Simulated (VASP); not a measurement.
# K3Ag12Se8 (a cell with a defect) in VASP: notebook

The runs below take K3Ag12Se8 (a cell with a defect) through single point, with PBE.

Program: VASP 6.6.1. These are calculated values, not measurements. Logs are shortened: lines on timing, memory, paths and dates and some standing lists are left out, and cuts for length are marked.

### Step 1. The structure

The cell holds a defect, 23 atoms: a = 8.823 Å, b = 8.644 Å, c = 8.814 Å, α = 65.35°, β = 90.00°, γ = 104.79°.

### Step 2. Single point, PBE

The input, INCAR:

```
SYSTEM = K3Ag12Se8
PREC = Accurate
ENCUT = 520
EDIFF = 1E-7
ISMEAR = -1
SIGMA = 0.1
LREAL = Auto
LASPH = .True.
NELM = 100
ALGO = Fast
ISIF = 2
LWAVE = .False.
LCHARG = .False.
GGA = PE
NBANDS = 120
```

The input, KPOINTS:

```
regular mesh
0
Gamma
  2 2 2
  0 0 0
```

The input, POSCAR:

```
K3Ag12Se8
1.0
   -0.0000002600      8.8232620000     -0.0000001300
    8.3573440700     -2.2058152500      0.0000000300
    3.8015500000      0.0000000000     -7.9522570000
Ag K Se
12 3 8
Direct
    0.3587629448      0.3634662774      0.5802497284
    0.1670949982      0.6065049862      0.4257729594
    0.3141694765      0.2099661809      0.3350929133
    0.1789267243      0.7389804595      0.6779495430
    0.0432534372      0.1599823053      0.5641998239
    0.4541797821      0.8738493456      0.4185567654
    0.8355284168      0.3948762844      0.5717726305
    0.6407189450      0.6370515937      0.4112543063
    0.8232462067      0.2602597711      0.3240787994
    0.6840804450      0.7891028022      0.6645114632
    0.5465230739      0.1228286323      0.5754715841
    0.9568543924      0.8358401727      0.4406448258
    0.0618975840      0.2593424814      0.9578747266
    0.5261654780      1.1157271069     -0.0281325207
    0.9394875059      0.7440080987      0.0418543943
    0.2558889726      0.0143926145      0.7501550776
    0.2197272617      0.9586084775      0.2359501209
    0.1245003226      0.4274782148      0.2512508080
    0.3958630583      0.5691566779      0.7258228658
    0.7776490988      0.0391618213      0.7648110342
    0.7485950263      0.9838766186      0.2518448451
    0.6044404562      0.4268342549      0.2706034192
    0.8747073607      0.5692463213      0.7518227722
```

Potentials or basis: VASP PAW PBE potentials, release 64 (Ag, K_sv, Se).

Launch:

```bash
cat potpaw_PBE.64/Ag/POTCAR potpaw_PBE.64/K_sv/POTCAR potpaw_PBE.64/Se/POTCAR > POTCAR
mpirun -np 1 vasp_std > vasp.out
```

OUTCAR:

```text
SYSTEM = K3Ag12Se8
   PREC = Accurate
   ENCUT = 520
   EDIFF = 1E-7
   ISMEAR = -1
   LREAL = Auto
   LASPH = .True.
   NELM = 100
   ISIF = 2
   GGA = PE

 ion  position               nearest neighbor table
   1  0.359  0.363  0.580-  19 2.55  16 2.65   8 2.84   2 2.92   5 2.93   3 2.95  11 2.98
   2  0.167  0.607  0.426-  18 2.57  17 2.70   4 2.89   1 2.92   6 2.94   7 2.98  12 3.08   5 3.39

   3  0.314  0.210  0.335-  17 2.61  22 2.66  18 2.71   1 2.95  11 2.95   5 2.95   6 3.25
   4  0.179  0.739  0.678-  19 2.63  16 2.64  23 2.64  12 2.88   2 2.89   6 2.97  13 3.69
   5  0.043  0.160  0.564-  20 2.63  16 2.70  18 2.70   9 2.89   1 2.93   3 2.95   7 3.08  12 3.33
                             2 3.39
   6  0.454  0.874  0.419-  17 2.68  21 2.72  19 2.81   2 2.94   8 2.95  10 2.96  11 2.97   4 2.97
                             3 3.25  14 3.57
   7  0.836  0.395  0.572-  23 2.58  20 2.73   9 2.86   8 2.95   2 2.98  11 2.98   5 3.08  12 3.35

   8  0.641  0.637  0.411-  22 2.55  21 2.63   1 2.84   7 2.95  12 2.95   6 2.95  10 3.01
   9  0.823  0.260  0.324-  18 2.61  22 2.62  21 2.65   7 2.86   5 2.89  11 2.93
  10  0.684  0.789  0.665-  20 2.61  19 2.65  23 2.73  12 2.95   6 2.96   8 3.01  11 3.21
  11  0.547  0.123  0.575-  20 2.69  16 2.72  22 2.80   9 2.93   3 2.95   6 2.97   1 2.98   7 2.98
                            10 3.21  14 3.47
  12  0.957  0.836  0.441-  17 2.63  21 2.68  23 2.69   4 2.88  10 2.95   8 2.95   2 3.08   5 3.33
                             7 3.35
  13  0.062  0.259  0.958-   4 3.69
  14  0.526  0.116  0.972-  21 3.17  17 3.17  20 3.23  16 3.26  11 3.47   6 3.57
  15  0.939  0.744  0.042-
  16  0.256  0.014  0.750-   4 2.64   1 2.65   5 2.70  11 2.72  14 3.26
  17  0.220  0.959  0.236-   3 2.61  12 2.63   6 2.68   2 2.70  14 3.17
  18  0.125  0.427  0.251-   2 2.57   9 2.61   5 2.70   3 2.71
  19  0.396  0.569  0.726-   1 2.55   4 2.63  10 2.65   6 2.81
  20  0.778  0.039  0.765-  10 2.61   5 2.63  11 2.69   7 2.73  14 3.23
  21  0.749  0.984  0.252-   8 2.63   9 2.65  12 2.68   6 2.72  14 3.17
  22  0.604  0.427  0.271-   8 2.55   9 2.62   3 2.66  11 2.80
  23  0.875  0.569  0.752-   7 2.58   4 2.64  12 2.69  10 2.73

  LATTYP: Found a triclinic cell.
 ALAT       =     8.8232620000
 B/A-ratio  =     2.8842767567
 C/A-ratio  =     1.2811780405
 COS(alpha) =     0.0050710789
 COS(beta)  =     0.5853987316
 COS(gamma) =     0.7800915760

  Lattice vectors:

 A1 = (   0.0000002600,  -8.8232620000,   0.0000001300)
 A2 = (   0.7542445900, -19.8523392500,  15.9045142900)
 A3 = (  -4.5557938100,  -6.6174467500,  -7.9522569000)

Analysis of symmetry for initial positions (statically):
=====================================================================
 Subroutine PRICEL returns:
 Original cell was already a primitive cell.

 Routine SETGRP: Setting up the symmetry group for a
 triclinic supercell.

 Subroutine GETGRP returns: Found  1 space group operations
 (whereof  1 operations were pure point group operations)
 out of a pool of  2 trial point group operations.

The static configuration has the point symmetry C_1 .

Analysis of symmetry for dynamics (positions and initial velocities):
=====================================================================
 Subroutine PRICEL returns:
 Original cell was already a primitive cell.

 Routine SETGRP: Setting up the symmetry group for a
 triclinic supercell.

 Subroutine GETGRP returns: Found  1 space group operations
 (whereof  1 operations were pure point group operations)
 out of a pool of  2 trial point group operations.

The dynamic configuration has the point symmetry C_1 .

 Subroutine INISYM returns: Found  1 space group operations
 (whereof  1 operations are pure point group operations),
 and found     1 'primitive' translations

----------------------------------------------------------------------------------------

                                     Primitive cell

  volume of cell :     586.3918

  direct lattice vectors                    reciprocal lattice vectors
    -0.000000260  8.823262000 -0.000000130     0.029913807  0.113336769  0.014300196
     8.357344070 -2.205815250  0.000000030     0.119655240  0.000000004  0.057200789
     3.801550000  0.000000000 -7.952257000    -0.000000000 -0.000000002 -0.125750463

  length of vectors
     8.823262000  8.643542146  8.814202959     0.118087064  0.132624684  0.125750463

  position of ions in fractional coordinates (direct lattice)
     0.358762945  0.363466277  0.580249728
     0.167094998  0.606504986  0.425772959
     0.314169476  0.209966181  0.335092913
     0.178926724  0.738980459  0.677949543
     0.043253437  0.159982305  0.564199824
     0.454179782  0.873849346  0.418556765
[... 15 lines left out ...]
     0.604440456  0.426834255  0.270603419
     0.874707361  0.569246321  0.751822772

  ion indices of the primitive-cell ions
   primitive index   ion index
                 1           1
                 2           2
                 3           3
                 4           4
                 5           5
                 6           6
[... 15 lines left out ...]
                22          22
                23          23

----------------------------------------------------------------------------------------

 KPOINTS: regular mesh

Automatic generation of k-mesh.
 Grid dimensions read from file:
 generate k-points for:    2    2    2

 Generating k-lattice:

  Cartesian coordinates                     Fractional coordinates (reciprocal lattice)
     0.014956903  0.056668385  0.007150098     0.500000000 -0.000000000  0.000000000
     0.059827620  0.000000002  0.028600395    -0.000000000  0.500000000  0.000000000
    -0.000000000 -0.000000001 -0.062875232     0.000000000 -0.000000000  0.500000000

  Length of vectors
     0.059043532  0.066312342  0.062875232

  Shift w.r.t. Gamma in fractional coordinates (k-lattice)
     0.000000000  0.000000000  0.000000000

 Subroutine IBZKPT returns following result:
 ===========================================

 Found      8 irreducible k-points:

 Following reciprocal coordinates:
            Coordinates               Weight
  0.000000  0.000000  0.000000      1.000000
  0.500000 -0.000000  0.000000      1.000000
 -0.000000  0.500000  0.000000      1.000000
  0.500000  0.500000  0.000000      1.000000
 -0.000000  0.000000  0.500000      1.000000
  0.500000  0.000000  0.500000      1.000000
 -0.000000  0.500000  0.500000      1.000000
  0.500000  0.500000  0.500000      1.000000
   k-points           NKPTS =      8   k-points in BZ     NKDIM =      8   number of bands    NBANDS=    120
   number of dos      NEDOS =    301   number of ions     NIONS =     23
   total plane-waves  NPLWV = 313600
   dimension x,y,z NGX =    70 NGY =   64 NGZ =   70
   dimension x,y,z NGXF=   140 NGYF=  128 NGZF=  140
   ions per type =              12   3   8
   NGX,Y,Z   is equivalent  to a cutoff of  13.19, 12.31, 13.20 a.u.
   NGXF,Y,Z  is equivalent  to a cutoff of  26.38, 24.62, 26.41 a.u.
 SYSTEM =  K3Ag12Se8
   PREC   = accura    normal or accurate (medium, high low for compatibility)
   ISTART =      0    job   : 0-new  1-cont  2-samecut
   ICHARG =      2    charge: 1-file 2-atom 10-const
   ISPIN  =      1    spin polarized calculation?
   LNONCOLLINEAR =      F non collinear calculations
   LSORBIT =      F    spin-orbit coupling
   LASPH  =      T    aspherical Exc in radial PAW
   ENCUT  =  520.0 eV  38.22 Ry    6.18 a.u.  16.41 16.07 16.39*2*pi/ulx,y,z
   NELM   =    100;   NELMIN=  2; NELMDL= -5     # of ELM steps
   EDIFF  = 0.1E-06   stopping-criterion for ELM
   LREAL  =      T    real-space projection
   EDIFFG = 0.1E-05   stopping-criterion for IOM
   NSW    =      0    number of steps for IOM
   IBRION =     -1    ionic relax: 0-MD 1-quasi-New 2-CG
   NFREE  =      0    steps in history (QN), initial steepest desc. (CG)
   ISIF   =      2    stress and relaxation
   ISYM   =      2    0-nonsym 1-usesym 2-fastsym
   POTIM  = 0.5000    time-step for ionic-motion
   TEBEG  =    0.0;   TEEND  =   0.0 temperature during run
   PSTRESS=    0.0 pullay stress
   NELECT =     207.0000    total number of electrons
   NUPDOWN=      -1.0000    fix difference up-down
   EMIN   =  10.00;   EMAX   =-10.00  energy-range for DOS
   EFERMI =   0.00;   METHOD = LEGACY
   ISMEAR =    -1;   SIGMA  =   0.10  broadening in eV -4-tet -1-fermi 0-gaus
   EFERMI_NEDOS =   21; number of points for ismear=-14 and -15
   IALGO  =     68    algorithm
   IMIX   =      4    mixing-type and parameters
     AMIX     =   0.40;   BMIX     =  1.00
     AMIX_MAG =   1.60;   BMIX_MAG =  1.00
  volume/ion in A,a.u.               =      25.50       172.05
  Fermi-wavevector in a.u.,A,eV,Ry     =   1.157006  2.186425 18.213618  1.338663
  Thomas-Fermi vector in A             =   2.293621
   LORBIT       =      0    0 simple, 1 ext, 2 COOP (PROOUT), +10 PAW based schemes
   GGA     = PE    functional components
   LHFCALC =     F    Hartree Fock is set to
   AEXX    =    0.0000 exact exchange contribution
   IVDW    =     0    specifies the selected vdW correction
   LEPSILON=     F    determine dielectric tensor
   LRPA    =     F    only Hartree local field effects (RPA)
 non-spin polarized calculation
 RMM-DIIS sequential band-by-band and
  energy-cutoff  :      520.00
  volume of cell :      586.39
 maximum number of plane-waves:     15822
 NGX is ok and might be reduce to    70
   NGX = 33   NGY = 33   NGZ = 33

 number of electron     206.9999998 magnetization

 Free energy of the ion-electron system (eV)
  ---------------------------------------------------
  ext. energy  EPLUGINS =         0.00000000
  ---------------------------------------------------
  free energy    TOTEN  =       -71.27416601 eV

  energy without entropy =      -71.11702074  energy(sigma->0) =      -71.19559338

 E-fermi :   3.3477     XC(G=0):  -9.2529

 val. band max:        3.3097534754   @ k =  -0.0000   0.0000   0.5000
 cond. band min:       3.3490983790   @ k =   0.0000   0.0000   0.0000
 fundamental gap:      0.0393449036
 Fermi energy:         3.3477089727

 k-point     1 :       0.0000    0.0000    0.0000
  band No.  band energies     occupation
      1     -26.8205      2.00000
      2     -26.7861      2.00000
      3     -26.6402      2.00000
      4     -10.4257      2.00000
      5     -10.4015      2.00000
      6     -10.3820      2.00000
[... 107 lines left out ...]
    114       7.0031      0.00000
    115       7.1331      0.00000

 k-point     2 :       0.5000   -0.0000    0.0000
  band No.  band energies     occupation
      1     -26.8205      2.00000
      2     -26.7861      2.00000
      3     -26.6402      2.00000
      4     -10.4299      2.00000
      5     -10.3819      2.00000
      6     -10.3695      2.00000
[... 700 lines left out ...]
 k-point     8 :       0.5000    0.5000    0.5000
  band No.  band energies     occupation
      1     -26.8204      2.00000
      2     -26.7861      2.00000
      3     -26.6402      2.00000
      4     -10.4095      2.00000
      5     -10.3726      2.00000
      6     -10.3611      2.00000
[... 107 lines left out ...]
    114       7.1845      0.00000
    115       7.4383      0.00000
 [bands above 115 left out]

------------------------ aborting loop because EDIFF is reached ----------------------------------------

  FORCE on cell =-STRESS in cart. coord.  units (eV):
  Direction    XX          YY          ZZ          XY          YZ          ZX
  --------------------------------------------------------------------------------------
  -------------------------------------------------------------------------------------
  Total        3.2561353      2.4084907      4.2761509      0.4087297      0.1998221     -0.3102173
  in kB        8.8966225      6.5806333     11.6835748      1.1167577      0.5459667     -0.8475956
  external PRESSURE =       9.0536102 kB  Pullay stress =       0.0000000 kB

 VOLUME and BASIS-vectors are now :
 -----------------------------------------------------------------------------
  energy-cutoff  :      520.00
  volume of cell :      586.39
      direct lattice vectors                 reciprocal lattice vectors
    -0.000000260  8.823262000 -0.000000130     0.029913807  0.113336769  0.014300196
     8.357344070 -2.205815250  0.000000030     0.119655240  0.000000004  0.057200789
     3.801550000  0.000000000 -7.952257000    -0.000000000 -0.000000002 -0.125750463

 POSITION                                       TOTAL-FORCE (eV/Angst)
 -----------------------------------------------------------------------------------
      5.24346      2.36372     -4.61430        -0.026508      0.000479      0.025509
      6.68737      0.13649     -3.38586         0.008633      0.012343     -0.001376
      3.02863      2.30885     -2.66474        -0.017128     -0.003360     -0.010122
      8.75317     -0.05134     -5.39123         0.039158      0.033857      0.007644
      3.48186      0.02875     -4.48666        -0.012289      0.013167     -0.018899
      8.89422      2.07980     -3.32847        -0.013767      0.014702      0.015861
[... 15 lines left out ...]
      4.59591      4.39162     -2.15191        -0.032197     -0.021050     -0.035923
      7.61548      6.46212     -5.97869        -0.021708     -0.040625      0.003448
 -----------------------------------------------------------------------------------
    total drift:                               -0.000456     -0.006605     -0.003287

  FREE ENERGIE OF THE ION-ELECTRON SYSTEM (eV)
  ---------------------------------------------------
  free  energy   TOTEN  =       -71.2741660111 eV

  energy  without entropy=      -71.1170207399  energy(sigma->0) =      -71.19559338
```

Wall time 18 min (1 thread of Intel Xeon 6975P-C (Granite Rapids), shared host); peak memory 0.83 GiB.

What came out:

| Property | Result |
| --- | --- |
| Free energy | -71.2742 eV |
| Pressure | 0.9 GPa |
| Largest force | 0.244 eV/Å |
| Band gap on the k mesh | none (metal or under the smearing width) |

Forces in eV/Å, atoms in the order of the input:
```
Ag  -0.027  0.000  0.026
Ag   0.009  0.012 -0.001
Ag  -0.017 -0.003 -0.010
Ag   0.039  0.034  0.008
Ag  -0.012  0.013 -0.019
Ag  -0.014  0.015  0.016
Ag  -0.022 -0.005  0.001
Ag   0.002 -0.001 -0.005
Ag  -0.051 -0.034 -0.023
Ag  -0.012 -0.004  0.000
Ag  -0.020 -0.013 -0.012
Ag  -0.005 -0.013  0.002
K   -0.004  0.007  0.000
K    0.237 -0.018  0.058
K   -0.011 -0.006 -0.001
Se   0.002  0.023  0.004
Se  -0.009  0.039  0.003
Se   0.004  0.033 -0.020
Se   0.014  0.035  0.027
Se  -0.012 -0.039 -0.004
Se  -0.037 -0.014 -0.016
Se  -0.032 -0.021 -0.036
Se  -0.022 -0.041  0.003
```

Stress tensor (GPa, compression positive):
```
 0.89  0.11 -0.08
 0.11  0.66  0.05
-0.08  0.05  1.17
```

Caveat: the k mesh is coarse (spacing up to 0.42 Å⁻¹), so the values aren't converged.

[end of part 1 of 3]
